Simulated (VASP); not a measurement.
# CdSe under strain, part 2 of 2

How do the gap and the pressure of CdSe answer to a change of volume or shape? All runs use LDA. Left out of this account: 1 further run (self-consistent run: a reference on another mesh). The start is a computed cell from the Materials Project.

VASP 6.6.1; LDA; plane waves and PAW (Cd, Se).

Still holding for the runs below: Spin-orbit coupling is off here; it would split degenerate levels, and it lifts a valence top of Se p states by about 0.1 eV.

So far, least gap on mesh and path (eV): step 2 (bands, cell as listed) 0.302; step 3 (cell volume +4.0 %) 0.223; step 4 (cell volume +8.0 %) 0.148; step 5 (bands, sheared, principal strains -2.2, -0.3, +2.6 %) 0.256.

## (6) Bands, volume times 0.96

The cell is compressed evenly, with fractional positions held.

Input file INCAR:

```
SYSTEM = CdSe
PREC = Accurate
ENCUT = 400
EDIFF = 1E-06
NELM = 100
ISMEAR = -1
SIGMA = 0.05
LREAL = .FALSE.
ALGO = Normal
GGA = CA
NBANDS = 21
LORBIT = 11
LWAVE = .FALSE.
LCHARG = .FALSE.
KPAR = 2
```

Input file POSCAR:

```
CdSe
1.0
    0.0000000000      3.0287759606      3.0287759606
    3.0287759606      0.0000000000      3.0287759606
    3.0287759606      3.0287759606      0.0000000000
Cd Se
1 1
Direct
    0.0000000000      0.0000000000      0.0000000000
    0.7500000000      0.7500000000      0.7500000000
```

Input file KPOINTS:

```
Automatic mesh
0
Gamma
7 7 7
0 0 0
```

Input file KPOINTS_OPT:

```
Line mode
16
Line-mode
Reciprocal
  0.00000000   0.00000000   0.00000000 GAMMA
  0.50000000   0.00000000   0.50000000 X

  0.50000000   0.00000000   0.50000000 X
  0.50000000   0.25000000   0.75000000 W

  0.50000000   0.25000000   0.75000000 W
  0.37500000   0.37500000   0.75000000 K

  0.37500000   0.37500000   0.75000000 K
  0.00000000   0.00000000   0.00000000 GAMMA

  0.00000000   0.00000000   0.00000000 GAMMA
  0.50000000   0.50000000   0.50000000 L

  0.50000000   0.50000000   0.50000000 L
  0.62500000   0.25000000   0.62500000 U

  0.62500000   0.25000000   0.62500000 U
  0.50000000   0.25000000   0.75000000 W

  0.50000000   0.25000000   0.75000000 W
  0.50000000   0.50000000   0.50000000 L

  0.50000000   0.50000000   0.50000000 L
  0.37500000   0.37500000   0.75000000 K

  0.62500000   0.25000000   0.62500000 U
  0.50000000   0.00000000   0.50000000 X
```

PAW data sets: Cd and Se (LDA family, release 64).

Started as:

```
$ mpirun -np 2 vasp_std
```

It took 58 s on 2 MPI ranks of AMD EPYC 7R43, shared host; peak memory 0.25 GiB.

Numbers from this step:

```yaml
irreducible_k_points: 20
symmetry_operations: 24
free_energy_toten: -6.756 eV
energy_at_zero_smearing: -6.756 eV
fermi_energy: 1.140 eV
pressure: -1.304 GPa
least_gap_on_mesh_and_path: 0.3854 eV
least_direct_gap_on_mesh_and_path: 0.3855 eV
```

Electronic bands along the path, in eV, zero at the valence-band top; v1 is the highest filled band, c1 the lowest empty one:

| point | v4 | v3 | v2 | v1 | c1 | c2 | c3 | c4 |
| --- | --- | --- | --- | --- | --- | --- | --- | --- |
| Γ | -7.60 | 0.00 | 0.00 | 0.00 | 0.39 | 5.79 | 5.79 | 5.79 |
| 0.53 of the way | -7.57 | -2.83 | -1.18 | -1.18 | 3.25 | 3.94 | 7.65 | 7.73 |
| X | -7.24 | -4.22 | -1.93 | -1.93 | 2.91 | 3.62 | 8.94 | 10.09 |
| 0.47 of the way | -7.17 | -4.18 | -2.12 | -2.11 | 3.58 | 4.13 | 8.34 | 8.43 |
| W | -7.10 | -4.13 | -2.33 | -2.32 | 4.97 | 5.05 | 6.31 | 7.41 |
| 0.53 of the way | -7.12 | -4.15 | -2.57 | -1.85 | 4.05 | 5.06 | 7.18 | 7.88 |
| K | -7.14 | -4.16 | -2.64 | -1.58 | 3.53 | 5.05 | 8.09 | 8.51 |
| 0.47 of the way | -7.54 | -3.22 | -1.62 | -0.51 | 3.18 | 5.61 | 6.10 | 6.63 |
| Γ | -7.60 | 0.00 | 0.00 | 0.00 | 0.39 | 5.79 | 5.79 | 5.79 |
| 0.47 of the way | -7.60 | -2.59 | -0.38 | -0.38 | 2.08 | 5.72 | 6.30 | 6.30 |
| L | -7.30 | -4.55 | -0.78 | -0.78 | 2.21 | 6.32 | 6.32 | 7.23 |
| 0.53 of the way | -7.22 | -4.33 | -2.01 | -1.14 | 3.46 | 5.42 | 7.20 | 7.28 |
| U | -7.14 | -4.16 | -2.64 | -1.58 | 3.53 | 5.05 | 8.09 | 8.51 |
| 0.47 of the way | -7.12 | -4.15 | -2.57 | -1.85 | 4.05 | 5.06 | 7.18 | 7.88 |
| W | -7.10 | -4.13 | -2.33 | -2.32 | 4.97 | 5.05 | 6.31 | 7.41 |
| 0.47 of the way | -7.20 | -4.27 | -2.16 | -1.34 | 3.87 | 5.24 | 6.66 | 8.02 |
| L | -7.30 | -4.55 | -0.78 | -0.78 | 2.21 | 6.32 | 6.32 | 7.23 |
| 0.53 of the way | -7.22 | -4.33 | -2.01 | -1.14 | 3.46 | 5.42 | 7.20 | 7.28 |
| K | -7.14 | -4.16 | -2.64 | -1.58 | 3.53 | 5.05 | 8.09 | 8.51 |
| jump to U | -7.14 | -4.16 | -2.64 | -1.58 | 3.53 | 5.05 | 8.09 | 8.51 |
| 0.47 of the way | -7.19 | -4.20 | -2.26 | -1.83 | 3.22 | 4.06 | 8.57 | 9.42 |
| X | -7.24 | -4.22 | -1.93 | -1.93 | 2.91 | 3.62 | 8.94 | 10.09 |

Of the projections kept (Cd, Se), the largest for each band there; the rest of the weight can lie on other orbitals:

| point | v4 | v3 | v2 | v1 | c1 | c2 | c3 | c4 |
| --- | --- | --- | --- | --- | --- | --- | --- | --- |
| Γ | Cd 1.00 | Se 0.81 | Se 0.81 | Se 0.81 | Cd 0.58 | Cd 0.74 | Cd 0.74 | Cd 0.74 |
| X | Cd 0.94 | Cd 0.53 | Se 0.79 | Se 0.79 | Cd 0.67 | Cd 0.64 | Se 0.83 | Se 0.51 |
| W | Cd 0.94 | Cd 0.50 | Se 0.73 | Se 0.79 | Se 0.54 | Se 0.68 | Cd 0.67 | Se 0.57 |
| K | Cd 0.94 | Cd 0.50 | Se 0.75 | Se 0.79 | Cd 0.65 | Se 0.59 | Se 0.77 | Se 0.53 |
| Γ | Cd 1.00 | Se 0.81 | Se 0.81 | Se 0.81 | Cd 0.58 | Cd 0.74 | Cd 0.74 | Cd 0.74 |
| L | Cd 0.96 | Se 0.58 | Se 0.80 | Se 0.80 | Cd 0.66 | Cd 0.65 | Cd 0.65 | Se 0.81 |

The gap is 0.39 eV, direct at Γ. That is +0.08 eV from the cell as listed. The pressure is -1.30 GPa.

## (7) Bands, volume times 0.92

The cell is scaled evenly once more. A prediction first. A parabola through the 4 pressures of evenly scaled cells so far, P = -3.26 -43.5 t +105 t² GPa with t = ln(V/V₁) and V₁ the volume at scale 1, gives 1.10 GPa at t = -0.0834. A straight line through the gaps, 0.303 -2.01 t eV, gives 0.47 eV.

INCAR is that of step 6.

Input file POSCAR:

```
CdSe
1.0
    0.0000000000      2.9861114612      2.9861114612
    2.9861114612      0.0000000000      2.9861114612
    2.9861114612      2.9861114612      0.0000000000
Cd Se
1 1
Direct
    0.0000000000      0.0000000000      0.0000000000
    0.7500000000      0.7500000000      0.7500000000
```

KPOINTS is that of step 6.

KPOINTS_OPT is that of step 6.

Started as:

```
$ mpirun -np 2 vasp_std
```

The job ended after 46 s (2 MPI ranks; peak memory 0.25 GiB; 84 s of CPU time).

Numbers from this step:

- free energy (TOTEN): -6.752 eV
- Fermi energy: 1.547 eV
- pressure: 1.202 GPa
- least gap on mesh and path: 0.4721 eV
- least direct gap on mesh and path: 0.4721 eV

The electronic bands at the labelled points (eV, zero at the valence-band top; v1 is the highest filled band, c1 the lowest empty one):

| point | v4 | v3 | v2 | v1 | c1 | c2 | c3 | c4 |
| --- | --- | --- | --- | --- | --- | --- | --- | --- |
| Γ | -7.72 | 0.00 | 0.00 | 0.00 | 0.47 | 5.79 | 5.79 | 5.79 |
| 0.53 of the way | -7.68 | -2.91 | -1.27 | -1.27 | 3.31 | 3.94 | 7.68 | 7.84 |
| X | -7.31 | -4.42 | -2.08 | -2.08 | 2.83 | 3.65 | 9.15 | 10.35 |
| 0.53 of the way | -7.22 | -4.38 | -2.33 | -2.31 | 3.72 | 4.35 | 8.23 | 8.31 |
| W | -7.15 | -4.34 | -2.52 | -2.49 | 5.05 | 5.16 | 6.39 | 7.41 |
| 0.47 of the way | -7.18 | -4.35 | -2.74 | -2.07 | 4.21 | 5.17 | 7.12 | 7.85 |
| K | -7.20 | -4.38 | -2.84 | -1.71 | 3.51 | 5.15 | 8.20 | 8.62 |
| 0.47 of the way | -7.66 | -3.35 | -1.74 | -0.55 | 3.30 | 5.67 | 6.09 | 6.66 |
| Γ | -7.72 | 0.00 | 0.00 | 0.00 | 0.47 | 5.79 | 5.79 | 5.79 |
| 0.47 of the way | -7.72 | -2.69 | -0.41 | -0.41 | 2.16 | 5.78 | 6.32 | 6.32 |
| L | -7.38 | -4.82 | -0.85 | -0.85 | 2.26 | 6.32 | 6.32 | 7.34 |
| 0.53 of the way | -7.29 | -4.57 | -2.15 | -1.23 | 3.53 | 5.43 | 7.25 | 7.42 |
| U | -7.20 | -4.38 | -2.84 | -1.71 | 3.51 | 5.15 | 8.20 | 8.62 |
| 0.53 of the way | -7.18 | -4.35 | -2.74 | -2.07 | 4.21 | 5.17 | 7.12 | 7.85 |
| W | -7.15 | -4.34 | -2.52 | -2.49 | 5.05 | 5.16 | 6.39 | 7.41 |
| 0.47 of the way | -7.27 | -4.50 | -2.32 | -1.45 | 3.98 | 5.22 | 6.77 | 8.13 |
| L | -7.38 | -4.82 | -0.85 | -0.85 | 2.26 | 6.32 | 6.32 | 7.34 |
| 0.47 of the way | -7.31 | -4.62 | -1.94 | -1.15 | 3.38 | 5.48 | 7.05 | 7.47 |
| K | -7.20 | -4.38 | -2.84 | -1.71 | 3.51 | 5.15 | 8.20 | 8.62 |
| jump to U | -7.20 | -4.38 | -2.84 | -1.71 | 3.51 | 5.15 | 8.20 | 8.62 |
| 0.47 of the way | -7.26 | -4.40 | -2.43 | -1.97 | 3.16 | 4.12 | 8.73 | 9.60 |
| X | -7.31 | -4.42 | -2.08 | -2.08 | 2.83 | 3.65 | 9.15 | 10.35 |

Of the projections kept (Cd, Se), the largest for each band there; the rest of the weight can lie on other orbitals:

| point | v4 | v3 | v2 | v1 | c1 | c2 | c3 | c4 |
| --- | --- | --- | --- | --- | --- | --- | --- | --- |
| Γ | Cd 1.00 | Se 0.80 | Se 0.80 | Se 0.80 | Cd 0.56 | Cd 0.73 | Cd 0.73 | Cd 0.73 |
| X | Cd 0.93 | Cd 0.54 | Se 0.78 | Se 0.78 | Cd 0.66 | Cd 0.65 | Se 0.82 | Se 0.52 |
| W | Cd 0.93 | Cd 0.50 | Se 0.77 | Se 0.71 | Se 0.68 | Se 0.54 | Cd 0.66 | Se 0.56 |
| K | Cd 0.93 | Cd 0.50 | Se 0.73 | Se 0.77 | Cd 0.65 | Se 0.58 | Se 0.76 | Se 0.54 |
| Γ | Cd 1.00 | Se 0.80 | Se 0.80 | Se 0.80 | Cd 0.56 | Cd 0.73 | Cd 0.73 | Cd 0.73 |
| L | Cd 0.95 | Se 0.58 | Se 0.78 | Se 0.78 | Cd 0.65 | Cd 0.65 | Cd 0.65 | Se 0.81 |

The gap is 0.47 eV, direct at Γ. That is +0.17 eV from the cell as listed. The pressure is 1.20 GPa. The parabola predicted 1.10 GPa, -0.10 GPa off. The line predicted a gap of 0.47 eV, -0.00 eV off.

## (8) Bands, atoms displaced by up to 0.15 Å

The atoms are moved off their sites at random, as a crude picture of disorder.

INCAR is that of step 7.

Input file POSCAR:

```
CdSe
1.0
    0.0000000000      3.0702711986      3.0702711986
    3.0702711986      0.0000000000      3.0702711986
    3.0702711986      3.0702711986      0.0000000000
Cd Se
1 1
Direct
    0.0098900000     -0.0134000000     -0.0005120000
    0.7523650000      0.7334960000      0.7264960000
```

KPOINTS is that of step 7.

KPOINTS_OPT is that of step 7.

Started as:

```
$ mpirun -np 2 vasp_std
```

Run time: 3 min. Hardware: 2 MPI ranks; peak memory 0.53 GiB.

Numbers from this step:

* irreducible k-points: 172
* symmetry operations: 1
* free energy (TOTEN): -6.697 eV
* energy at zero smearing: -6.696 eV
* Fermi energy: 0.7909 eV
* pressure: -2.990 GPa
* least gap on mesh and path: 0.2763 eV
* least direct gap on mesh and path: 0.2764 eV

The electronic bands at the labelled points (eV, zero at the valence-band top; v1 is the highest filled band, c1 the lowest empty one):

| point | v4 | v3 | v2 | v1 | c1 | c2 | c3 | c4 |
| --- | --- | --- | --- | --- | --- | --- | --- | --- |
| Γ | -7.57 | -0.13 | -0.06 | 0.00 | 0.28 | 5.71 | 5.75 | 5.83 |
| 0.53 of the way | -7.54 | -2.80 | -1.19 | -1.09 | 3.10 | 3.91 | 7.40 | 7.64 |
| X | -7.24 | -4.08 | -1.88 | -1.79 | 2.88 | 3.57 | 8.68 | 9.68 |
| 0.47 of the way | -7.18 | -4.04 | -2.08 | -1.94 | 3.52 | 4.03 | 8.12 | 8.26 |
| W | -7.12 | -3.99 | -2.30 | -2.11 | 4.74 | 4.96 | 6.20 | 7.37 |
| 0.47 of the way | -7.14 | -3.99 | -2.37 | -1.86 | 4.05 | 4.91 | 6.86 | 7.75 |
| K | -7.16 | -4.01 | -2.45 | -1.54 | 3.42 | 4.90 | 7.87 | 8.39 |
| 0.47 of the way | -7.50 | -3.10 | -1.54 | -0.55 | 2.99 | 5.47 | 6.01 | 6.58 |
| Γ | -7.57 | -0.13 | -0.06 | 0.00 | 0.28 | 5.71 | 5.75 | 5.83 |
| 0.53 of the way | -7.56 | -2.74 | -0.52 | -0.42 | 1.92 | 5.73 | 6.12 | 6.30 |
| L | -7.28 | -4.12 | -0.79 | -0.67 | 1.92 | 6.04 | 6.27 | 6.96 |
| 0.53 of the way | -7.22 | -3.92 | -1.93 | -1.12 | 3.18 | 5.27 | 6.96 | 7.13 |
| U | -7.16 | -3.95 | -2.43 | -1.57 | 3.32 | 4.95 | 7.83 | 8.36 |
| 0.53 of the way | -7.14 | -3.95 | -2.33 | -1.90 | 3.98 | 4.95 | 6.86 | 7.77 |
| W | -7.12 | -3.99 | -2.30 | -2.11 | 4.74 | 4.96 | 6.20 | 7.37 |
| 0.47 of the way | -7.20 | -3.88 | -2.14 | -1.29 | 3.59 | 5.18 | 6.44 | 7.77 |
| L | -7.28 | -4.12 | -0.79 | -0.67 | 1.92 | 6.04 | 6.27 | 6.96 |
| 0.53 of the way | -7.22 | -3.92 | -2.02 | -1.06 | 3.21 | 5.38 | 6.94 | 6.96 |
| K | -7.16 | -4.01 | -2.45 | -1.54 | 3.42 | 4.90 | 7.87 | 8.39 |
| jump to U | -7.16 | -3.95 | -2.43 | -1.57 | 3.32 | 4.95 | 7.83 | 8.36 |
| 0.47 of the way | -7.20 | -4.04 | -2.08 | -1.79 | 3.07 | 4.05 | 8.37 | 9.07 |
| X | -7.24 | -4.08 | -1.88 | -1.79 | 2.88 | 3.57 | 8.68 | 9.68 |

Of the projections kept (Cd, Se), the largest for each band there; the rest of the weight can lie on other orbitals:

| point | v4 | v3 | v2 | v1 | c1 | c2 | c3 | c4 |
| --- | --- | --- | --- | --- | --- | --- | --- | --- |
| Γ | Cd 1.00 | Se 0.79 | Se 0.81 | Se 0.84 | Cd 0.56 | Cd 0.78 | Cd 0.74 | Cd 0.72 |
| X | Cd 0.94 | Cd 0.53 | Se 0.78 | Se 0.83 | Cd 0.67 | Cd 0.63 | Se 0.82 | Cd 0.50 |
| W | Cd 0.94 | Cd 0.50 | Se 0.75 | Se 0.79 | Se 0.54 | Se 0.66 | Cd 0.67 | Se 0.58 |
| K | Cd 0.94 | Cd 0.50 | Se 0.77 | Se 0.79 | Cd 0.64 | Se 0.59 | Se 0.73 | Cd 0.51 |
| Γ | Cd 1.00 | Se 0.79 | Se 0.81 | Se 0.84 | Cd 0.56 | Cd 0.78 | Cd 0.74 | Cd 0.72 |
| L | Cd 0.96 | Se 0.61 | Se 0.78 | Se 0.79 | Cd 0.68 | Cd 0.67 | Cd 0.65 | Se 0.79 |

Force by atom:

| atom | x (eV/Å) | y (eV/Å) | z (eV/Å) | size |
| --- | --- | --- | --- | --- |
| Cd1 | -0.305 | -0.368 | -0.030 | 0.479 |
| Se2 | 0.305 | 0.368 | 0.030 | 0.479 |

The gap is 0.28 eV, direct at Γ. That is -0.03 eV from the cell as listed. The pressure is -2.99 GPa, and the symmetry operations fall from 24 to 1.

## (9) Side by side

| cell | mesh | pressure (GPa) | gap (eV) | direct gap (eV) |
| --- | --- | --- | --- | --- |
| cell as listed | 7×7×7 | -3.26 | 0.302 | 0.303 |
| volume times 1.04 | 7×7×7 | -4.80 | 0.223 | 0.223 |
| volume times 1.08 | 7×7×7 | -5.99 | 0.148 | 0.148 |
| sheared, principal strains -2.2, -0.3, +2.6 % | 7×7×7 | -3.14 | 0.256 | 0.256 |
| volume times 0.96 | 7×7×7 | -1.30 | 0.385 | 0.386 |
| volume times 0.92 | 7×7×7 | 1.20 | 0.472 | 0.472 |
| atoms displaced by up to 0.15 Å | 7×7×7 | -2.99 | 0.276 | 0.276 |

## (10) Outcome

```yaml
gap_cell_as_listed: 0.302 eV
gap_volume_times_1p04: 0.223 eV
gap_volume_times_1p08: 0.148 eV
gap_sheared_principal_strains_minus_2p2_minus_0p3_plus_2p6: 0.256 eV
gap_volume_times_0p96: 0.385 eV
gap_volume_times_0p92: 0.472 eV
gap_atoms_displaced_by_up_to_0p15_a: 0.276 eV
bulk_modulus_at_the_listed_volume_shape_and_positions_held: 44.0 GPa
volume_deformation_potential_of_the_gap: -2.02 eV
```

At the listed volume the gap of CdSe changes by -2.02 eV per unit of ln V, its volume deformation potential under even scaling; divided by the bulk modulus that is +46 meV/GPa. The slope of pressure against ln V at the listed volume gives a bulk modulus of 44.0 GPa at fixed shape and positions (not that of equilibrium, since the cell bears -3.3 GPa there). With sheared, principal strains -2.2, -0.3, +2.6 %, the least gap on mesh and path moves by -0.05 eV. With atoms displaced by up to 0.15 Å, the least gap on mesh and path moves by -0.03 eV. Semilocal functionals usually underestimate gaps. Spin-orbit coupling is left out; it would split some degenerate bands.

[Lines on the potential files, build, host, timing and source positions are cut from VASP's logs without a mark.]

[Logs are printed without paths, hosts, clocks, repeated set-up lines and the standing remarks that a program may print on its own settings, such as how far it seeks lower states.]

[Hosts, paths, dates, database ids (printed as entryN), source tags and the programs' standing remarks are cut or masked in the printed files.]

[A measured line is paired with the nearest computed mode of its activity, which favours agreement.]

[In band tables of VASP the shares of atoms and orbitals are scaled to a sum of 1 inside the atoms' spheres.]
